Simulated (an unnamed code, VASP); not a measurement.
# ZrO2 in two plane-wave programs, part 2 of 3

One calculation is typed for both programs; each brings its own data sets. How far apart do they land? Of the first pair: The cell is taken from a series of runs on this material, whose earlier steps may have relaxed, scaled, displaced or heated it; both programs get it as it stands.

VASP 6.6.1 and the unnamed code.

So far: Set-up; VASP: relaxation of cell and atoms, PBEsol.

**3. The unnamed code: relaxation of cell and atoms, PBEsol**

Level of this step: the unnamed code beside VASP: Kohn-Sham DFT, plane waves, PBEsol (unnamed code).

The unnamed code runs on its PAW soft_1 files.

The same cell, functional, mesh and smearing now go to the unnamed code.

File input.yaml:

```yaml
crystal:
  lattice:
    - [5.2566994738, 0.0, 0.0]
    - [0.0, 5.0502206091, 0.0]
    - [0.0, 0.0, 5.0705103706]
  atoms:
    - { symbol: Zr, position: [0.9687236364, 0.7328301491, 0.752678132] }
    - { symbol: Zr, position: [0.0312763636, 0.2671698509, 0.252678132] }
    - { symbol: Zr, position: [0.4687236364, 0.2671698509, 0.752678132] }
    - { symbol: Zr, position: [0.5312763636, 0.7328301491, 0.252678132] }
    - { symbol: O, position: [0.6328833189, 0.9300572921, 0.8914034608] }
    - { symbol: O, position: [0.3671166811, 0.0699427079, 0.3914034608] }
    - { symbol: O, position: [0.1328833189, 0.0699427079, 0.8914034608] }
    - { symbol: O, position: [0.8671166811, 0.9300572921, 0.3914034608] }
    - { symbol: O, position: [0.7681275413, 0.4618930864, -8.15927e-05] }
    - { symbol: O, position: [0.2318724587, 0.5381069136, 0.4999184073] }
    - { symbol: O, position: [0.2681275413, 0.5381069136, -8.15927e-05] }
    - { symbol: O, position: [0.7318724587, 0.4618930864, 0.4999184073] }
kpoints:
  mp_grid: { grid: [5, 6, 6] }
scf:
  occupations: { method: fermi_dirac, width: 0.02 }
hamiltonian:
  xc: pbesol
  pseudopotentials: { kind: paw, paw: { folder: soft_1 }, xc_functional: pbe }
basis:
  ecutwfc: 600
output:
  forces: true
  stress: true
relax:
  f_tol: 0.005
  max_steps: 70
  cell: { stress_tol: 0.02, p_target: 0 }
```

Launch:

```
$ dft run input.yaml --threads 4 --pin off --max-ram 10240MiB --backend cpu --events-out ev --progress --plain --runs-dir out
```

Numbers of over 12 decimals in the logs are rounded to 6 here.

What it wrote:

```text
Engine: dft, x86_64-unknown-linux-gnu
Pseudopotentials: kind: paw
Pseudopotential: Zr, paw, valence charge 12, recommended cutoff 420 eV (normal), soft_1/Zr.paw
Pseudopotential: O, paw, valence charge 6, recommended cutoff 420 eV (normal), soft_1/O.paw
Functional definition: PBEsol
  exchange = pbesol_x
  correlation = pbesol_c
Crystal: 12 atoms, lattice volume = 134.609 Å³
Basis set: ecut = 600 eV, 4505 PW (Γ), exchange–correlation on 90×90×90 points (8 copies of the dense FFT grid, shifted against one another)
Bands: 60, of which v1, the nominal top of the filled ones, is band 48 counted from 1 (47 counted from 0)
Symmetry: 4 space group operations
Space group: Pca21 (ITA 29), of the structure as read, at distance tolerance 5.1e-5 Å
k-points: 48 of 180 (time reversal used)
Non-local potential: Zr, projectors of the file, l = 0: 3, l = 1: 2, l = 2: 2, l = 3: 1
Non-local potential: O, projectors of the file, l = 0: 2, l = 1: 2, l = 2: 1
PAW form: soft (Blöchl's): semilocal exchange-correlation on the pseudo side does not see the compensation charge
PAW frozen core: Zr, regenerated for the run's functional, and the local potential with it (the file was generated under x = pbe(κ = 0.804, μ = 0.219515), c = pbe(β = 0.066725))
PAW frozen core: O, regenerated for the run's functional, and the local potential with it (the file was generated under x = pbe(κ = 0.804, μ = 0.219515), c = pbe(β = 0.066725))
PAW one-centre angular grid: Zr, 590 points (default); XC on 64 Gauss nodes
PAW one-centre angular grid: O, 110 points (default); XC on 64 Gauss nodes
Initial density: superposition of atomic densities (chi_scale 0.1, normalization cell, long waves kept (reshape's long-wave potential 0.01 eV rms))
Initial wavefunctions: pseudopotential atomic-orbital guess
Functional: x = pbesol(κ = 0.804, μ = 0.123457), c = pbesol(β = 0.046)
SCF iter   1: F=—  HF=-21023.271561 eV  |F-HF|=—  |Δ(HF+E_count)|=         —  Δρ=5.27e-2  dr2=3.10e0  ethr=3.10e-3  ⟨swp⟩=6.1  Hψ=10761  notcnv=0  defer=1
preconditioner: auto → Resta (q_TF=auto, 2.579 Å⁻¹)  ε∞=4.2  [insulator: Δε(μ)=3.780 eV  Ē_g=16.765 eV  σ=0.020 eV  W_gap=1.00  n_scr=32 (ndim 8)  ℏωp=30.0 eV  f_vac=0.000  D(μ)=0.00/eV (n_scr^D=0)  ε∞_Penn≈4.2]
SCF iter   2: F=—  HF=-21023.097855 eV  |F-HF|=—  |Δ(HF+E_count)|=   1.74e-1  Δρ=3.11e-2  dr2=9.65e-1  ethr=3.10e-3  ⟨swp⟩=2.0  Hψ=3624  notcnv=0  defer=264
SCF iter   3: F=—  HF=-21023.083379 eV  |F-HF|=—  |Δ(HF+E_count)|=   1.45e-2  Δρ=1.41e-2  dr2=2.73e-1  ethr=1.01e-3  ⟨swp⟩=2.1  Hψ=4064  notcnv=0  defer=264
SCF iter   4: F=—  HF=-21023.030850 eV  |F-HF|=—  |Δ(HF+E_count)|=   5.25e-2  Δρ=2.93e-3  dr2=9.01e-3  ethr=2.85e-4  ⟨swp⟩=2.0  Hψ=4587  notcnv=0  defer=266
SCF iter   5: F=—  HF=-21023.036237 eV  |F-HF|=—  |Δ(HF+E_count)|=   5.39e-3  Δρ=7.73e-4  dr2=6.46e-4  ethr=9.38e-6  ⟨swp⟩=2.0  Hψ=4190  notcnv=0  defer=266
SCF iter   6: F=—  HF=-21023.036423 eV  |F-HF|=—  |Δ(HF+E_count)|=   1.86e-4  Δρ=6.07e-4  dr2=4.03e-4  ethr=6.73e-7  ⟨swp⟩=2.0  Hψ=4167  notcnv=0  defer=266
SCF iter   7: F=—  HF=-21023.036367 eV  |F-HF|=—  |Δ(HF+E_count)|=   5.55e-5  Δρ=8.44e-5  dr2=8.52e-6  ethr=4.20e-7  ⟨swp⟩=2.0  Hψ=3947  notcnv=0  defer=266
SCF iter   8: F=—  HF=-21023.036261 eV  |F-HF|=—  |Δ(HF+E_count)|=   1.06e-4  Δρ=1.41e-5  dr2=2.42e-7  ethr=8.88e-9  ⟨swp⟩=2.0  Hψ=4270  notcnv=0  defer=266
SCF iter   9: F=-21023.036261 eV  HF=-21023.036261 eV  |F-HF|=1.80e-9  |Δ(HF+E_count)|=   2.74e-7  Δρ=2.52e-6  dr2=8.16e-9  ethr=1.04e-10  ⟨swp⟩=4.1  Hψ=9989  notcnv=0
SCF 1 converged in 9 iterations: F = -21023.036261 eV  dr2 = 8.16e-9
  greatest PAW one-centre occupation: 0.996 electrons in one spin orbital (limit 2), on the Zr atom at site 0 (counted from 0), in its partial waves of l = 0
relax step   1: F+E_penalty+E_count = -21023.03626133 eV  Δ(F+E_penalty+E_count) = +0.000e0 eV  max|allowed force component| = 3.894e-4 eV/Å  Δτ_max = 0.0000 Å  P = -0.001 GPa  Ω = 134.609 Å³  (9 SCF iters, dr2 threshold 1.00e-7 eV, accepted)
Initial density: handed on by an earlier stage of this run
Initial wavefunctions: pseudopotential atomic-orbital guess (no wavefunctions were taken with the density)
iter 1 solved again at ethr=2.08e-8 eV; its pass at ethr=3.10e-3 eV (dr2=1.99e-5 eV) is discarded
SCF iter   1: F=—  HF=-21023.036375 eV  |F-HF|=—  |Δ(HF+E_count)|=         —  Δρ=2.28e-6  dr2=6.64e-9  ethr=2.08e-8  ⟨swp⟩=4.0  Hψ=20192  notcnv=0
preconditioner: auto → Resta (q_TF=auto, 2.579 Å⁻¹)  ε∞=4.2  [insulator: Δε(μ)=3.873 eV  Ē_g=16.674 eV  σ=0.020 eV  W_gap=1.00  n_scr=32 (ndim 8)  ℏωp=30.0 eV  f_vac=0.000  D(μ)=0.00/eV (n_scr^D=0)  ε∞_Penn≈4.2]
SCF iter   2: F=—  HF=-21023.036261 eV  |F-HF|=—  |Δ(HF+E_count)|=   1.14e-4  Δρ=1.98e-6  dr2=4.69e-9  ethr=6.91e-12  ⟨swp⟩=3.0  Hψ=5891  notcnv=0
SCF iter   3: F=—  HF=-21023.036261 eV  |F-HF|=—  |Δ(HF+E_count)|=   1.21e-9  Δρ=1.28e-6  dr2=1.88e-9  ethr=4.88e-12  ⟨swp⟩=2.0  Hψ=4416  notcnv=0
SCF iter   4: F=—  HF=-21023.036261 eV  |F-HF|=—  |Δ(HF+E_count)|=  4.07e-10  Δρ=9.79e-7  dr2=8.86e-10  ethr=1.96e-12  ⟨swp⟩=2.0  Hψ=3987  notcnv=0
SCF iter   5: F=—  HF=-21023.036261 eV  |F-HF|=—  |Δ(HF+E_count)|=  1.86e-10  Δρ=3.86e-7  dr2=1.20e-10  ethr=1.00e-12  ⟨swp⟩=2.0  Hψ=3843  notcnv=0
SCF iter   6: F=—  HF=-21023.036261 eV  |F-HF|=—  |Δ(HF+E_count)|=  1.46e-11  Δρ=1.94e-7  dr2=2.82e-11  ethr=1.00e-12  ⟨swp⟩=1.0  Hψ=2880  notcnv=0
SCF iter   7: F=-21023.036261 eV  HF=-21023.036261 eV  |F-HF|=3.64e-12  |Δ(HF+E_count)|=  7.28e-12  Δρ=1.91e-8  dr2=2.18e-13  ethr=1.00e-12  ⟨swp⟩=6.0  Hψ=12056  notcnv=0
SCF 2 converged in 7 iterations: F = -21023.036261 eV  dr2 = 2.18e-13
  greatest PAW one-centre occupation: 0.996 electrons in one spin orbital (limit 2), on the Zr atom at site 1 (counted from 0), in its partial waves of l = 0
relax step   2: F+E_penalty+E_count = -21023.03626134 eV  Δ(F+E_penalty+E_count) = -1.892e-9 eV  max|allowed force component| = 3.839e-4 eV/Å  Δτ_max = 0.0000 Å  P = -0.001 GPa  Ω = 134.609 Å³  stress off target by 2.16e-3 GPa  SCF on the basis re-selected at this cell (its energy is not comparable with the rows above)  (7 SCF iters)
basis re-selected at this cell: Δ(F+E_penalty+E_count) = -1.892e-9 eV, ΔP = -0.000 GPa vs the last step (what re-selecting the basis moved, of the pressure what is left beyond the Pulay correction that the steps carried, after the strain that the cell walked since its last selection, with what the two solves' SCF thresholds leave and, on support functions, any second-order correction that the steps lacked; it is no m [...]
SCF converged after 7 iterations
Free energy (F): -21023.036261 eV
Harris-Foulkes:  -21023.036261 eV  (|F-HF|=3.64e-12)
Internal energy: -21023.036261 eV  (E = F + TS)
E sigma→0 (E₀):  -21023.036261 eV
Fermi energy:    13.064606 eV
--- Per-component energies (eV) ---
  E_band       = -302.213915
  E_kinetic    = 2618.374172
  E_local      = -4590.084111  (includes V_loc(G=0)·N_el)
  E_nonlocal   = 715.619521
  E_hartree    = 1571.903177
  E_xc         = -1187.653494
  E_vxc        = -1465.102424  (∫ρ·V_xc dr)
  E_paw        = -12892.467913  (= ΣΔE_a)
  E_vpaw       = -724.828979  (= ΣTr[D̂ρ^β])
  E_aug_tail   = 0.001528  (compensation charges beyond the density's cutoff)
  E_ewald      = -7259.674329
  E_core_change = 0.945187  (= ΣΔE_core)
  E_smearing   = -0.000000  (= −TS)
  E_closure    = 0.000000  (closes the sum)
  Σ components = -21023.036261   (vs F -21023.036261, Δ=0.00e0)
--- Forces (eV/Å), atoms counted from 1 ---
  atom   1  Zr     0.00028152    -0.00038386    -0.00013975
  atom   2  Zr    -0.00028152     0.00038386    -0.00013975
  atom   3  Zr     0.00028152     0.00038386    -0.00013975
  atom   4  Zr    -0.00028152    -0.00038386    -0.00013975
  atom   5  O     -0.00002002    -0.00007850     0.00013032
  atom   6  O      0.00002002     0.00007850     0.00013032
  atom   7  O     -0.00002002     0.00007850     0.00013032
  atom   8  O      0.00002002    -0.00007850     0.00013032
  atom   9  O      0.00001351    -0.00002566     0.00000943
  atom  10  O     -0.00001351     0.00002566     0.00000943
  atom  11  O      0.00001351     0.00002566     0.00000943
  atom  12  O     -0.00001351    -0.00002566     0.00000943
  max |Σ_I F_I| component: 1.06e-8 eV/Å
--- Stress (GPa, compression-positive) ---
       -0.001450       0.000000       0.000000
        0.000000      -0.002156       0.000000
        0.000000       0.000000      -0.000668
  P = ⅓ Tr σ = -0.0014 GPa (-0.014 kbar)
--- Relaxed structure (1 steps of the walk, 1 accepted, 1 SCFs on fresh bases) ---
  F+E_penalty+E_count = -21023.03626134 eV   max|allowed force component| = 3.839e-4 eV/Å   (the final SCF, on the basis selected at the relaxed cell)
  cell:  # Å, volume = 134.6093 Å³
    - [5.2566994738, 0.0, 0.0]
    - [0.0, 5.0502206091, 0.0]
    - [0.0, 0.0, 5.0705103706]
  atoms:
    - { symbol: Zr, position: [0.968724, 0.732830, 0.752678] }
    - { symbol: Zr, position: [0.0312763636, 0.2671698509, 0.252678] }
    - { symbol: Zr, position: [0.4687236364, 0.2671698509, 0.752678] }
    - { symbol: Zr, position: [0.5312763636, 0.732830, 0.252678] }
    - { symbol: O, position: [0.6328833189, 0.9300572921, 0.8914034608] }
    - { symbol: O, position: [0.3671166811, 0.0699427079, 0.3914034608] }
    - { symbol: O, position: [0.1328833189, 0.0699427079, 0.8914034608] }
    - { symbol: O, position: [0.8671166811, 0.9300572921, 0.3914034608] }
    - { symbol: O, position: [0.7681275413, 0.4618930864, -8.159269999999998e-5] }
    - { symbol: O, position: [0.2318724587, 0.5381069136, 0.499918] }
    - { symbol: O, position: [0.2681275413, 0.5381069136, -8.159269999999998e-5] }
    - { symbol: O, position: [0.7318724587, 0.4618930864, 0.499918] }
```

Together with a second run for the bands (not shown), it took 42 s on 4 threads of AMD EPYC 7B13 (Zen 3), shared host.

**4. Side by side**

Known differences besides the potentials themselves: the unnamed code makes its cores anew for this functional, VASP keeps those of its PBE data sets; the unnamed code adds a Pulay correction to the stress that steers its cell, VASP none. Total energies have different zeros and are not compared.

The two programs side by side:

```tsv
quantity	unnamed code	VASP	difference
volume (Å³)	134.61	134.73	-0.09 %
edge a after relaxation, in the typed setting (Å)	5.257	5.257	+0.00 %
edge b after relaxation, in the typed setting (Å)	5.050	5.053	-0.07 %
edge c after relaxation, in the typed setting (Å)	5.071	5.072	-0.02 %
```

**5. The unnamed code: relaxation, PBEsol**

This run makes the geometry at which the two programs are then compared.

The structure compared here is the end of the unnamed-code relaxation.

input.yaml: that of step 3 with these lines changed.

```diff
@@ -33,2 +33,2 @@
   max_steps: 70
-  cell: { stress_tol: 0.02, p_target: 0 }
+  cell: { stress_tol: 0.02, p_target: 15 }
```

What it wrote:

```text
[...]
Crystal: 12 atoms, lattice volume = 134.609 Å³
Basis set: ecut = 600 eV, 4505 PW (Γ), exchange–correlation on 90×90×90 points (8 copies of the dense FFT grid, shifted against one another)
Bands: 60, of which v1, the nominal top of the filled ones, is band 48 counted from 1 (47 counted from 0)
Symmetry: 4 space group operations
[...]
k-points: 48 of 180 (time reversal used)
[...]
- { symbol: O, position: [0.617007, 0.911622, 0.870306] }
    - { symbol: O, position: [0.382993, 0.088378, 0.370306] }
    - { symbol: O, position: [0.117007, 0.088378, 0.870306] }
    - { symbol: O, position: [0.882993, 0.911622, 0.370306] }
    - { symbol: O, position: [0.757485, 0.452445, 0.011234] }
    - { symbol: O, position: [0.242515, 0.547555, 0.511234] }
    - { symbol: O, position: [0.257485, 0.547555, 0.011234] }
    - { symbol: O, position: [0.742515, 0.452445, 0.511234] }
[key lines of the parts left out:]
SCF converged after 6 iterations
Free energy (F): -21022.636204 eV
Fermi energy:    14.156855 eV
P = ⅓ Tr σ = 14.9984 GPa (149.984 kbar)
```

Together with a second run for the bands (not shown), it took 91 s on 4 threads of AMD EPYC 7B13 (Zen 3), shared host.

**6. VASP: single point, PBEsol, pair 2**

The same cell, functional, mesh and smearing now go to VASP, with its own data sets.

File INCAR:

```
SYSTEM = ZrO2
PREC = Accurate
ENCUT = 600
EDIFF = 1E-06
NELM = 120
ISMEAR = -1
SIGMA = 0.02
LREAL = .FALSE.
ALGO = Normal
GGA = PS
NBANDS = 60
LASPH = .TRUE.
LORBIT = 11
LWAVE = .FALSE.
LCHARG = .FALSE.
ISIF = 2
GGA_COMPAT = .FALSE.
EFERMI = MIDGAP
KPAR = 2
```

File POSCAR:

```
ZrO2
1.0
    5.1708551652      0.0000000000      0.0000000000
    0.0000000000      4.9461364182      0.0000000000
    0.0000000000      0.0000000000      4.9214802810
Zr O
4 8
Direct
    0.9672435167      0.7303006301      0.7624603651
    0.0327564833      0.2696993699      0.2624603651
    0.4672435167      0.2696993699      0.7624603651
    0.5327564833      0.7303006301      0.2624603651
    0.6170072386      0.9116215881      0.8703056851
    0.3829927614      0.0883784119      0.3703056851
    0.1170072386      0.0883784119      0.8703056851
    0.8829927614      0.9116215881      0.3703056851
    0.7574851571      0.4524445484      0.0112339499
    0.2425148429      0.5475554516      0.5112339499
    0.2574851571      0.5475554516      0.0112339499
    0.7425148429      0.4524445484      0.5112339499
```

File KPOINTS:

```
Automatic mesh
0
Gamma
5 6 6
0 0 0
```

PAW data sets: Zr_sv and O (PBE family, release 64).

Launch:

```
$ mpirun -np 2 vasp_std
```

What it wrote:

```text
[banner, memory and clock lines left out]
running    2 mpi-ranks, on    1 nodes
[...]
[... a notice as in an earlier step ...]

 LDA part: xc-table for (Slater+PW92), standard interpolation
 POSCAR, INCAR and KPOINTS ok, starting setup
[...]
entering main loop
       N       E                     dE             d eps       ncg     rms          rms(c)
DAV:   1     0.102262524953E+04    0.10226E+04   -0.58714E+04  5760   0.184E+03
DAV:   2    -0.512867370843E+02   -0.10739E+04   -0.10280E+04  6824   0.495E+02
DAV:   3    -0.134987584117E+03   -0.83701E+02   -0.83208E+02  7656   0.131E+02
DAV:   4    -0.140824778829E+03   -0.58372E+01   -0.58312E+01  9008   0.274E+01
[...]
DAV:  13    -0.119636065835E+03    0.19024E-04   -0.21889E-04  6496   0.747E-02    0.340E-02
DAV:  14    -0.119636061100E+03    0.47348E-05   -0.23576E-05  6528   0.250E-02    0.317E-03
DAV:  15    -0.119636061609E+03   -0.50958E-06   -0.16951E-06  4000   0.724E-03
   1 F= -.11963606E+03 E0= -.11963606E+03  d E =0.000000E+00
```

From OUTCAR (step 6):

```text
  Total       12.1292233     12.2082202     12.0054807      0.0000000      0.0000000      0.0000000
  in kB      154.3900692    155.3956022    152.8149784      0.0000000      0.0000000      0.0000000
  external PRESSURE =     154.2002166 kB  Pullay stress =       0.0000000 kB

 POSITION                                       TOTAL-FORCE (eV/Angst)
 -----------------------------------------------------------------------------------
      5.00148      3.61217      3.75243         0.000185     -0.018154     -0.005236
      0.16938      1.33397      1.29169        -0.000185      0.018154     -0.005236
      2.41605      1.33397      3.75243         0.000185      0.018154     -0.005236
      2.75481      3.61217      1.29169        -0.000185     -0.018154     -0.005236
      3.19046      4.50900      4.28319        -0.001302     -0.025377      0.006633
      1.98040      0.43713      1.82245         0.001302      0.025377      0.006633
      0.60503      0.43713      4.28319        -0.001302      0.025377      0.006633
      4.56583      4.50900      1.82245         0.001302     -0.025377      0.006633
      3.91685      2.23785      0.05529        -0.008851     -0.005644     -0.001397
      1.25401      2.70828      2.51603         0.008851      0.005644     -0.001397
      1.33142      2.70828      0.05529        -0.008851      0.005644     -0.001397
      3.83944      2.23785      2.51603         0.008851     -0.005644     -0.001397
 -----------------------------------------------------------------------------------
    total drift:                               -0.000000      0.000000     -0.000943

  FREE ENERGIE OF THE ION-ELECTRON SYSTEM (eV)
  ---------------------------------------------------
  free  energy   TOTEN  =      -119.6360616095 eV

  energy  without entropy=     -119.6360616095  energy(sigma->0) =     -119.63606161

[... 1 part as in an earlier step ...]

[... 2 further parts left out ...]
[key lines of the parts left out:]
E-fermi :   9.0341
```

The run ends at a pressure of 15.42 GPa, with forces up to 0.026 eV/Å.

**7. Differences**

What differs besides the data sets and the points named for the pairs above, as far as they apply: the unnamed code's pressure holds a Pulay correction, VASP's none. Total energies have different zeros and are not compared.

The two programs side by side:

```tsv
quantity	unnamed code	VASP	difference
pressure (GPa)	15.00	15.42	-0.42
gap on the k mesh (eV)	4.010	3.997	+0.013
```

The largest component of a force difference here is 26 meV/Å. A gap on the mesh is an upper bound, since the band edges may lie between its points.

(Continued in part 3 of 3.)

[Lines on the potential files, build, host, timing and source positions are cut from VASP's logs without a mark.]

[Logs are printed without paths, hosts, clocks, repeated set-up lines and the standing remarks that a program may print on its own settings, such as how far it seeks lower states.]

[Hosts, paths, dates, database ids (printed as entryN), source tags and the programs' standing remarks are cut or masked in the printed files.]

[VASP runs that did not converge can be left out without a line of their own.]
